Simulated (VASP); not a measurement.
# Sc6FeTe2 (P-62m) in VASP: a series of runs

Runs on Sc6FeTe2. Level: PBEsol. Tasks: single point.

Program: VASP 6.6.1. These are calculated values, not measurements. Logs are shortened: lines on timing, memory, paths and dates and some standing lists are left out, and cuts for length are marked.

### Step 1. The cell of the first run

The structure is hexagonal, space group P-62m (No. 189). The conventional cell has a = 7.687 Å, b = 7.687 Å, c = 3.776 Å, α = 90.00°, β = 90.00°, γ = 120.00°. Sc (site symmetry m2m) has 2 Fe at 2.60 Å and 2 Te at 3.03 Å and 8 Sc at 3.09 to 3.50 Å within 3.6 Å. Sc (site symmetry m2m) has 1 Fe at 2.95 Å and 4 Te at 3.05 Å and 8 Sc at 3.19 to 3.78 Å within 3.9 Å. Within 3.4 Å of Fe (site symmetry -62m) lie 9 Sc at 2.60 to 2.95 Å. Te (site symmetry -6) has 9 Sc at 3.03 to 3.05 Å and 2 Te at 3.78 Å within 4.0 Å.

### Step 2. Single point, PBEsol (21.47 Å³/atom)

Contents of INCAR:

```
SYSTEM = Sc6FeTe2
ALGO     = Fast           ! electronic algorithm
EDIFF    = 1E-6           ! SCF threshold, eV
ENCUT    = 520            ! plane-wave cutoff, eV
GGA      = PS             ! functional
ISIF     = 2              ! what is computed and relaxed
ISMEAR   = 0              ! smearing method
LASPH    = .True.         ! aspherical terms in the spheres
LCHARG   = .False.        ! write CHGCAR
LREAL    = .False.        ! projectors in reciprocal space
LWAVE    = .False.        ! write WAVECAR
NBANDS   = 53             ! bands
NELM     = 100            ! most SCF steps
PREC     = Accurate       ! precision mode
SIGMA    = 0.1            ! smearing width, eV
```

Contents of KPOINTS:

```
k-points
0
Gamma
  6 6 10
  0 0 0
```

Contents of POSCAR:

```
Sc6FeTe2
1.0
    7.6873128025      0.0000000000      0.0000000000
   -3.8436564013      6.6574081738      0.0000000000
    0.0000000000      0.0000000000      3.7759910955
Sc Fe Te
6 1 2
Direct
    0.2321619561      0.0000000000      0.5000000000
    0.7678380439      0.7678380439      0.5000000000
    0.0000000000      0.2321619561      0.5000000000
    0.6158213886      0.0000000000      0.0000000000
    0.3841786114      0.3841786114      0.0000000000
    0.0000000000      0.6158213886      0.0000000000
    0.0000000000      0.0000000000      0.0000000000
    0.3333333333      0.6666666667      0.5000000000
    0.6666666667      0.3333333333      0.5000000000
```

Potentials or basis: VASP PAW PBE potentials, release 64 (Sc_sv, Fe, Te).

On the command line:

```sh
cat potpaw_PBE.64/Sc_sv/POTCAR potpaw_PBE.64/Fe/POTCAR potpaw_PBE.64/Te/POTCAR > POTCAR
mpirun -np 1 vasp_std > vasp.out
```

OUTCAR:

```text
SYSTEM = Sc6FeTe2
   EDIFF = 1E-6
   ENCUT = 520
   GGA = PS
   ISIF = 2
   ISMEAR = 0
   LASPH = .True.
   LREAL = .False.
   NELM = 100
   PREC = Accurate

 ion  position               nearest neighbor table
   1  0.232  0.000  0.500-   7 2.60   7 2.60   8 3.03   9 3.03   2 3.09   3 3.09   6 3.19   6 3.19
                             5 3.19   5 3.19
   2  0.768  0.768  0.500-   7 2.60   7 2.60   8 3.03   9 3.03   1 3.09   3 3.09   6 3.19   6 3.19
                             4 3.19   4 3.19
   3  0.000  0.232  0.500-   7 2.60   7 2.60   9 3.03   8 3.03   2 3.09   1 3.09   4 3.19   4 3.19
                             5 3.19   5 3.19
   4  0.616  0.000  0.000-   7 2.95   9 3.05   9 3.05   8 3.05   8 3.05   3 3.19   3 3.19   2 3.19
                             2 3.19
   5  0.384  0.384  0.000-   7 2.95   9 3.05   9 3.05   8 3.05   8 3.05   3 3.19   3 3.19   1 3.19
                             1 3.19
   6  0.000  0.616  0.000-   7 2.95   8 3.05   8 3.05   9 3.05   9 3.05   1 3.19   1 3.19   2 3.19
                             2 3.19
   7  0.000  0.000  0.000-   2 2.60   2 2.60   1 2.60   1 2.60   3 2.60   3 2.60   5 2.95   4 2.95
                             6 2.95
   8  0.333  0.667  0.500-   1 3.03   3 3.03   2 3.03   6 3.05   6 3.05   4 3.05   4 3.05   5 3.05
                             5 3.05
   9  0.667  0.333  0.500-   3 3.03   1 3.03   2 3.03   4 3.05   4 3.05   6 3.05   6 3.05   5 3.05
                             5 3.05

  LATTYP: Found a hexagonal cell.
 ALAT       =     7.6873128025
 C/A-ratio  =     0.4911977947

  Lattice vectors:

 A1 = (   7.6873128025,   0.0000000000,   0.0000000000)
 A2 = (  -3.8436564013,   6.6574081738,   0.0000000000)
 A3 = (   0.0000000000,   0.0000000000,   3.7759910955)

Analysis of symmetry for initial positions (statically):
=====================================================================
 Subroutine PRICEL returns:
 Original cell was already a primitive cell.

 Routine SETGRP: Setting up the symmetry group for a
 hexagonal supercell.

 Subroutine GETGRP returns: Found 12 space group operations
 (whereof 12 operations were pure point group operations)
 out of a pool of 24 trial point group operations.

The static configuration has the point symmetry D_3h.

Analysis of symmetry for dynamics (positions and initial velocities):
=====================================================================
 Subroutine PRICEL returns:
 Original cell was already a primitive cell.

 Routine SETGRP: Setting up the symmetry group for a
 hexagonal supercell.

 Subroutine GETGRP returns: Found 12 space group operations
 (whereof 12 operations were pure point group operations)
 out of a pool of 24 trial point group operations.

The dynamic configuration has the point symmetry D_3h.

 Subroutine INISYM returns: Found 12 space group operations
 (whereof 12 operations are pure point group operations),
 and found     1 'primitive' translations

----------------------------------------------------------------------------------------

                                     Primitive cell

  volume of cell :     193.2461

  direct lattice vectors                    reciprocal lattice vectors
     7.687312803  0.000000000  0.000000000     0.130084468  0.075104303  0.000000000
    -3.843656401  6.657408174  0.000000000     0.000000000  0.150208606  0.000000000
     0.000000000  0.000000000  3.775991095     0.000000000  0.000000000  0.264831133

  length of vectors
     7.687312803  7.687312803  3.775991095     0.150208606  0.150208606  0.264831133

  position of ions in fractional coordinates (direct lattice)
     0.232161956  0.000000000  0.500000000
     0.767838044  0.767838044  0.500000000
     0.000000000  0.232161956  0.500000000
     0.615821389  0.000000000  0.000000000
     0.384178611  0.384178611  0.000000000
     0.000000000  0.615821389  0.000000000
     0.000000000  0.000000000  0.000000000
     0.333333333  0.666666667  0.500000000
     0.666666667  0.333333333  0.500000000

  ion indices of the primitive-cell ions
   primitive index   ion index
                 1           1
                 2           2
                 3           3
                 4           4
                 5           5
                 6           6
                 7           7
                 8           8
                 9           9

----------------------------------------------------------------------------------------

 KPOINTS: k-points

Automatic generation of k-mesh.
 Grid dimensions read from file:
 generate k-points for:    6    6   10

 Generating k-lattice:

  Cartesian coordinates                     Fractional coordinates (reciprocal lattice)
     0.021680745  0.012517384  0.000000000     0.166666667  0.000000000  0.000000000
     0.000000000  0.025034768  0.000000000     0.000000000  0.166666667  0.000000000
     0.000000000  0.000000000  0.026483113     0.000000000  0.000000000  0.100000000

  Length of vectors
     0.025034768  0.025034768  0.026483113

  Shift w.r.t. Gamma in fractional coordinates (k-lattice)
     0.000000000  0.000000000  0.000000000

 Subroutine IBZKPT returns following result:
 ===========================================

 Found     42 irreducible k-points:

 Following reciprocal coordinates:
            Coordinates               Weight
  0.000000  0.000000  0.000000      1.000000
  0.166667  0.000000  0.000000      6.000000
  0.333333  0.000000  0.000000      6.000000
  0.500000 -0.000000  0.000000      3.000000
  0.166667  0.166667  0.000000      6.000000
  0.333333  0.166667  0.000000     12.000000
[... 16 lines left out ...]
  0.166667  0.000000  0.300000     12.000000
  0.333333  0.000000  0.300000     12.000000
 [... further k-points ...]
   k-points           NKPTS =     42   k-points in BZ     NKDIM =     42   number of bands    NBANDS=     53
   number of dos      NEDOS =    301   number of ions     NIONS =      9
   total plane-waves  NPLWV = 100800
   dimension x,y,z NGX =    60 NGY =   60 NGZ =   28
   dimension x,y,z NGXF=   120 NGYF=  120 NGZF=   56
   ions per type =               6   1   2
   NGX,Y,Z   is equivalent  to a cutoff of  12.98, 12.98, 12.33 a.u.
   NGXF,Y,Z  is equivalent  to a cutoff of  25.95, 25.95, 24.66 a.u.
 SYSTEM =  Sc6FeTe2
   PREC   = accura    normal or accurate (medium, high low for compatibility)
   ISTART =      0    job   : 0-new  1-cont  2-samecut
   ICHARG =      2    charge: 1-file 2-atom 10-const
   ISPIN  =      1    spin polarized calculation?
   LNONCOLLINEAR =      F non collinear calculations
   LSORBIT =      F    spin-orbit coupling
   LASPH  =      T    aspherical Exc in radial PAW
   ENCUT  =  520.0 eV  38.22 Ry    6.18 a.u.  14.29 14.29  7.02*2*pi/ulx,y,z
   NELM   =    100;   NELMIN=  2; NELMDL= -5     # of ELM steps
   EDIFF  = 0.1E-05   stopping-criterion for ELM
   LREAL  =      F    real-space projection
   EDIFFG = 0.1E-04   stopping-criterion for IOM
   NSW    =      0    number of steps for IOM
   IBRION =     -1    ionic relax: 0-MD 1-quasi-New 2-CG
   NFREE  =      0    steps in history (QN), initial steepest desc. (CG)
   ISIF   =      2    stress and relaxation
   ISYM   =      2    0-nonsym 1-usesym 2-fastsym
   POTIM  = 0.5000    time-step for ionic-motion
   TEBEG  =    0.0;   TEEND  =   0.0 temperature during run
   PSTRESS=    0.0 pullay stress
   NELECT =      86.0000    total number of electrons
   NUPDOWN=      -1.0000    fix difference up-down
   EMIN   =  10.00;   EMAX   =-10.00  energy-range for DOS
   EFERMI =   0.00;   METHOD = LEGACY
   ISMEAR =     0;   SIGMA  =   0.10  broadening in eV -4-tet -1-fermi 0-gaus
   EFERMI_NEDOS =   21; number of points for ismear=-14 and -15
   IALGO  =     68    algorithm
   IMIX   =      4    mixing-type and parameters
     AMIX     =   0.40;   BMIX     =  1.00
     AMIX_MAG =   1.60;   BMIX_MAG =  1.00
  volume/ion in A,a.u.               =      21.47       144.90
  Fermi-wavevector in a.u.,A,eV,Ry     =   1.249887  2.361944 21.255259  1.562217
  Thomas-Fermi vector in A             =   2.383907
   LORBIT       =      0    0 simple, 1 ext, 2 COOP (PROOUT), +10 PAW based schemes
   GGA     = PS    functional components
   LHFCALC =     F    Hartree Fock is set to
   AEXX    =    0.0000 exact exchange contribution
   IVDW    =     0    specifies the selected vdW correction
   LEPSILON=     F    determine dielectric tensor
   LRPA    =     F    only Hartree local field effects (RPA)
 non-spin polarized calculation
 RMM-DIIS sequential band-by-band and
 Gauss-broadening in eV      SIGMA  =   0.10
  energy-cutoff  :      520.00
  volume of cell :      193.25
 maximum number of plane-waves:      5240
 NGX is ok and might be reduce to    60
   NGX = 29   NGY = 29   NGZ = 15

 number of electron      86.0000013 magnetization

 Free energy of the ion-electron system (eV)
  ---------------------------------------------------
  ext. energy  EPLUGINS =         0.00000000
  ---------------------------------------------------
  free energy    TOTEN  =       -61.66103174 eV

  energy without entropy =      -61.61155368  energy(sigma->0) =      -61.63629271

 E-fermi :   6.0574     XC(G=0): -10.6656

 val. band max:        6.0397765604   @ k =   0.3333   0.3333   0.4000
 cond. band min:       6.0592326901   @ k =   0.1667   0.0000   0.0000
 fundamental gap:      0.0194561297
 Fermi energy:         6.0573656891

 k-point     1 :       0.0000    0.0000    0.0000
  band No.  band energies     occupation
      1     -43.5004      2.00000
      2     -43.4974      2.00000
      3     -43.4974      2.00000
      4     -42.9314      2.00000
      5     -42.9027      2.00000
      6     -42.9027      2.00000
[... 45 lines left out ...]
     52       7.5913      0.00000
     53       7.8120      0.00000
[... 1286 lines left out ...]
     52       7.8522      0.00000
     53       8.4066      0.00000

 [... further k-points ...]

------------------------ aborting loop because EDIFF is reached ----------------------------------------

  FORCE on cell =-STRESS in cart. coord.  units (eV):
  Direction    XX          YY          ZZ          XY          YZ          ZX
  --------------------------------------------------------------------------------------
  -------------------------------------------------------------------------------------
  Total       -2.4626528     -2.4626528     -2.4964654      0.0000000      0.0000000      0.0000000
  in kB      -20.4175235    -20.4175235    -20.6978598      0.0000000      0.0000000      0.0000000
  external PRESSURE =     -20.5109689 kB  Pullay stress =       0.0000000 kB

 VOLUME and BASIS-vectors are now :
 -----------------------------------------------------------------------------
  energy-cutoff  :      520.00
  volume of cell :      193.25
      direct lattice vectors                 reciprocal lattice vectors
     7.687312803  0.000000000  0.000000000     0.130084468  0.075104303  0.000000000
    -3.843656401  6.657408174  0.000000000     0.000000000  0.150208606  0.000000000
     0.000000000  0.000000000  3.775991095     0.000000000  0.000000000  0.264831133

 POSITION                                       TOTAL-FORCE (eV/Angst)
 -----------------------------------------------------------------------------------
      1.78470      0.00000      1.88800         0.006945     -0.000000     -0.000000
      2.95131      5.11181      1.88800        -0.003472     -0.006014     -0.000000
     -0.89235      1.54560      1.88800        -0.003472      0.006014      0.000000
      4.73401      0.00000      0.00000        -0.000536     -0.000000      0.000000
      1.47665      2.55763      0.00000         0.000268      0.000464     -0.000000
     -2.36701      4.09977      0.00000         0.000268     -0.000464      0.000000
      0.00000      0.00000      0.00000        -0.000000     -0.000000      0.000000
     -0.00000      4.43827      1.88800        -0.000000     -0.000000      0.000000
      3.84366      2.21914      1.88800        -0.000000     -0.000000      0.000000
 -----------------------------------------------------------------------------------
    total drift:                                0.000000      0.000001     -0.000000

  FREE ENERGIE OF THE ION-ELECTRON SYSTEM (eV)
  ---------------------------------------------------
  free  energy   TOTEN  =       -61.6610317376 eV

  energy  without entropy=      -61.6115536811  energy(sigma->0) =      -61.63629271
```

Wall time 7.3 min (1 thread of AMD EPYC 9R45 (Zen 5), shared host); peak memory 0.52 GiB.

Results:

```
Free energy            : -61.6610 eV
Pressure               : -2.1 GPa
Largest force          : 0.007 eV/Å
Band gap on the k mesh : zero (bands 43 and 44 overlap by 0.45 eV)
```

Forces on the atoms (eV/Å):
```
Sc   0.007  0.000  0.000
Sc  -0.003 -0.006  0.000
Sc  -0.003  0.006  0.000
Sc  -0.001  0.000  0.000
Sc   0.000  0.000  0.000
Sc   0.000  0.000  0.000
Fe   0.000  0.000  0.000
Te   0.000  0.000  0.000
Te   0.000  0.000  0.000
```

Levels at points of the mesh, in eV from the Fermi level:
| k point | band 39 | band 40 | band 41 | band 42 | band 43 | band 44 | band 45 | band 46 | band 47 | band 48 |
| --- | --- | --- | --- | --- | --- | --- | --- | --- | --- | --- |
| (0.00, 0.00, 0.00) | -1.34 | -1.34 | -1.11 | 0.23 | 0.23 | 0.88 | 0.92 | 0.96 | 1.06 | 1.18 |
| (0.50, 0.00, 0.00) | -1.32 | -1.30 | -0.69 | -0.49 | -0.39 | 0.62 | 0.85 | 1.09 | 1.13 | 1.24 |
| (0.00, 0.00, 0.50) | -0.95 | -0.46 | -0.46 | -0.31 | -0.22 | -0.22 | 0.42 | 0.42 | 0.50 | 0.50 |
| (0.50, 0.00, 0.50) | -1.23 | -0.99 | -0.59 | -0.36 | -0.27 | -0.03 | 0.12 | 0.22 | 0.25 | 0.31 |

Caveat: the PAW data sets were made with another functional, which shifts forces and pressure a little; spin-orbit coupling is left out, which moves the levels of the heavy elements; the run has no spin polarisation. Spin polarisation is off, so any magnetic state and its effect on volume and gap are missing.

### Step 3. Single point, PBEsol (22.10 Å³/atom)

This run uses another cell than the first one, of 22.10 Å³/atom.

Contents of INCAR:

```
SYSTEM = Sc6FeTe2
PREC = Accurate
ENCUT = 520
EDIFF = 1E-6
ISMEAR = 0
SIGMA = 0.1
LREAL = .FALSE.
LASPH = .TRUE.
NELM = 60
ALGO = Fast
ISIF = 2
LWAVE = .FALSE.
LCHARG = .FALSE.
GGA = PS
NBANDS = 53
```

Contents of KPOINTS:

```
regular mesh
0
G
  6 6 10
  0 0 0
```

Contents of POSCAR:

```
Sc6FeTe2
1.0
    7.7551278718      0.0000000000      0.0000000000
   -3.8775639359      6.7161377466      0.0000000000
    0.0000000000      0.0000000000      3.8183064590
Sc Fe Te
6 1 2
Direct
    0.2307621860      0.0000000000      0.5000000000
    0.7692378140      0.7692378140      0.5000000000
    0.0000000000      0.2307621860      0.5000000000
    0.6174787770      0.0000000000      0.0000000000
    0.3825212230      0.3825212230      0.0000000000
    0.0000000000      0.6174787770      0.0000000000
    0.0000000000      0.0000000000      0.0000000000
    0.3333333333      0.6666666667      0.5000000000
    0.6666666667      0.3333333333      0.5000000000
```

Potentials or basis: VASP PAW PBE potentials, release 64 (Sc_sv, Fe, Te).

On the command line:

```sh
cat potpaw_PBE.64/Sc_sv/POTCAR potpaw_PBE.64/Fe/POTCAR potpaw_PBE.64/Te/POTCAR > POTCAR
mpirun -np 1 vasp_std > vasp.out
```

Run time: 8.2 min. Hardware: 1 thread of AMD EPYC 9R45 (Zen 5), shared host; peak memory 0.53 GiB.

The run converged. Its results:

```yaml
Free_energy: -61.5576 eV
Pressure: -3.9 GPa
Largest_force: 0.011 eV/Å
Band_gap_on_the_k_mesh: zero (bands 43 and 44 overlap by 0.45 eV)
```

Forces in eV/Å, atoms in the order of the input:
```
Sc   0.011  0.000  0.000
Sc  -0.005 -0.009  0.000
Sc  -0.005  0.009  0.000
Sc   0.001  0.000  0.000
Sc   0.000 -0.001  0.000
Sc   0.000  0.001  0.000
Fe   0.000  0.000  0.000
Te   0.000  0.000  0.000
Te   0.000  0.000  0.000
```

Levels at points of the mesh, in eV from the Fermi level:
```csv
k point,band 39,band 40,band 41,band 42,band 43,band 44,band 45,band 46,band 47,band 48
"(0.00, 0.00, 0.00)",-1.32,-1.32,-1.09,0.22,0.22,0.80,0.89,0.91,1.00,1.13
"(0.50, 0.00, 0.00)",-1.31,-1.31,-0.68,-0.49,-0.37,0.58,0.81,1.07,1.08,1.15
"(0.00, 0.00, 0.50)",-0.96,-0.46,-0.46,-0.30,-0.22,-0.22,0.40,0.40,0.47,0.47
"(0.50, 0.00, 0.50)",-1.22,-1.00,-0.59,-0.35,-0.28,-0.01,0.13,0.20,0.25,0.31
```

Caveat: the cell stands under tension; the PAW data sets were made with another functional, which shifts forces and pressure a little; spin-orbit coupling is left out, which moves the levels of the heavy elements; the run has no spin polarisation.

### Step 4. Single point, PBEsol (19.60 Å³/atom)

This run uses another cell than the first one, of 19.60 Å³/atom.

Contents of INCAR:

```
PREC = Accurate ; ENCUT = 520
EDIFF = 1E-6 ; ISMEAR = 0
SIGMA = 0.1 ; LREAL = F
LASPH = T ; NELM = 60
ALGO = Fast ; ISIF = 2
LWAVE = F ; LCHARG = F
GGA = PS ; NBANDS = 53
```

Contents of KPOINTS:

```
Automatic mesh
0
Gamma
  6 6 10
```

Contents of POSCAR:

```
Sc6FeTe2
1.0
    7.4762945670      0.0000000000      0.0000000000
   -3.7381472835      6.4746610212      0.0000000000
    0.0000000000      0.0000000000      3.6433247842
Sc Fe Te
6 1 2
Direct
    0.2358952294      0.0000000000      0.5000000000
    0.7641047706      0.7641047706      0.5000000000
    0.0000000000      0.2358952294      0.5000000000
    0.6119699532      0.0000000000      0.0000000000
    0.3880300468      0.3880300468      0.0000000000
    0.0000000000      0.6119699532      0.0000000000
    0.0000000000      0.0000000000      0.0000000000
    0.3333333333      0.6666666667      0.5000000000
    0.6666666667      0.3333333333      0.5000000000
```

On the command line:

```sh
cat potpaw_PBE.64/Sc_sv/POTCAR potpaw_PBE.64/Fe/POTCAR potpaw_PBE.64/Te/POTCAR > POTCAR
mpirun -np 1 vasp_std > vasp.out
```

Wall time 26 min (1 thread of Intel Xeon 8259CL, shared host); peak memory 0.51 GiB.

The run converged. Its results:

```
Free energy            : -61.4970 eV
Pressure               : 5.7 GPa
Band gap on the k mesh : zero (bands 43 and 44 overlap by 0.44 eV)
```

Stress tensor (GPa, compression positive):
```
5.71 0.00 0.00
0.00 5.71 0.00
0.00 0.00 5.61
```

Levels at points of the mesh, in eV from the Fermi level:
```csv
k point,band 41,band 42,band 43,band 44,band 45,band 46
"(0.00, 0.00, 0.00)",-1.21,0.24,0.24,1.03,1.04,1.13
"(0.50, 0.00, 0.00)",-0.73,-0.49,-0.46,0.74,0.98,1.20
"(0.00, 0.00, 0.50)",-0.46,-0.36,-0.21,-0.21,0.48,0.48
"(0.50, 0.00, 0.50)",-0.58,-0.39,-0.25,-0.09,0.11,0.28
```

Caveat: the cell stands under pressure; the PAW data sets were made with another functional, which shifts forces and pressure a little; spin-orbit coupling is left out, which moves the levels of the heavy elements; the run has no spin polarisation. Spin polarisation is off, so any magnetic state and its effect on volume and gap are missing.

(Part 1 of 2 ends here.)
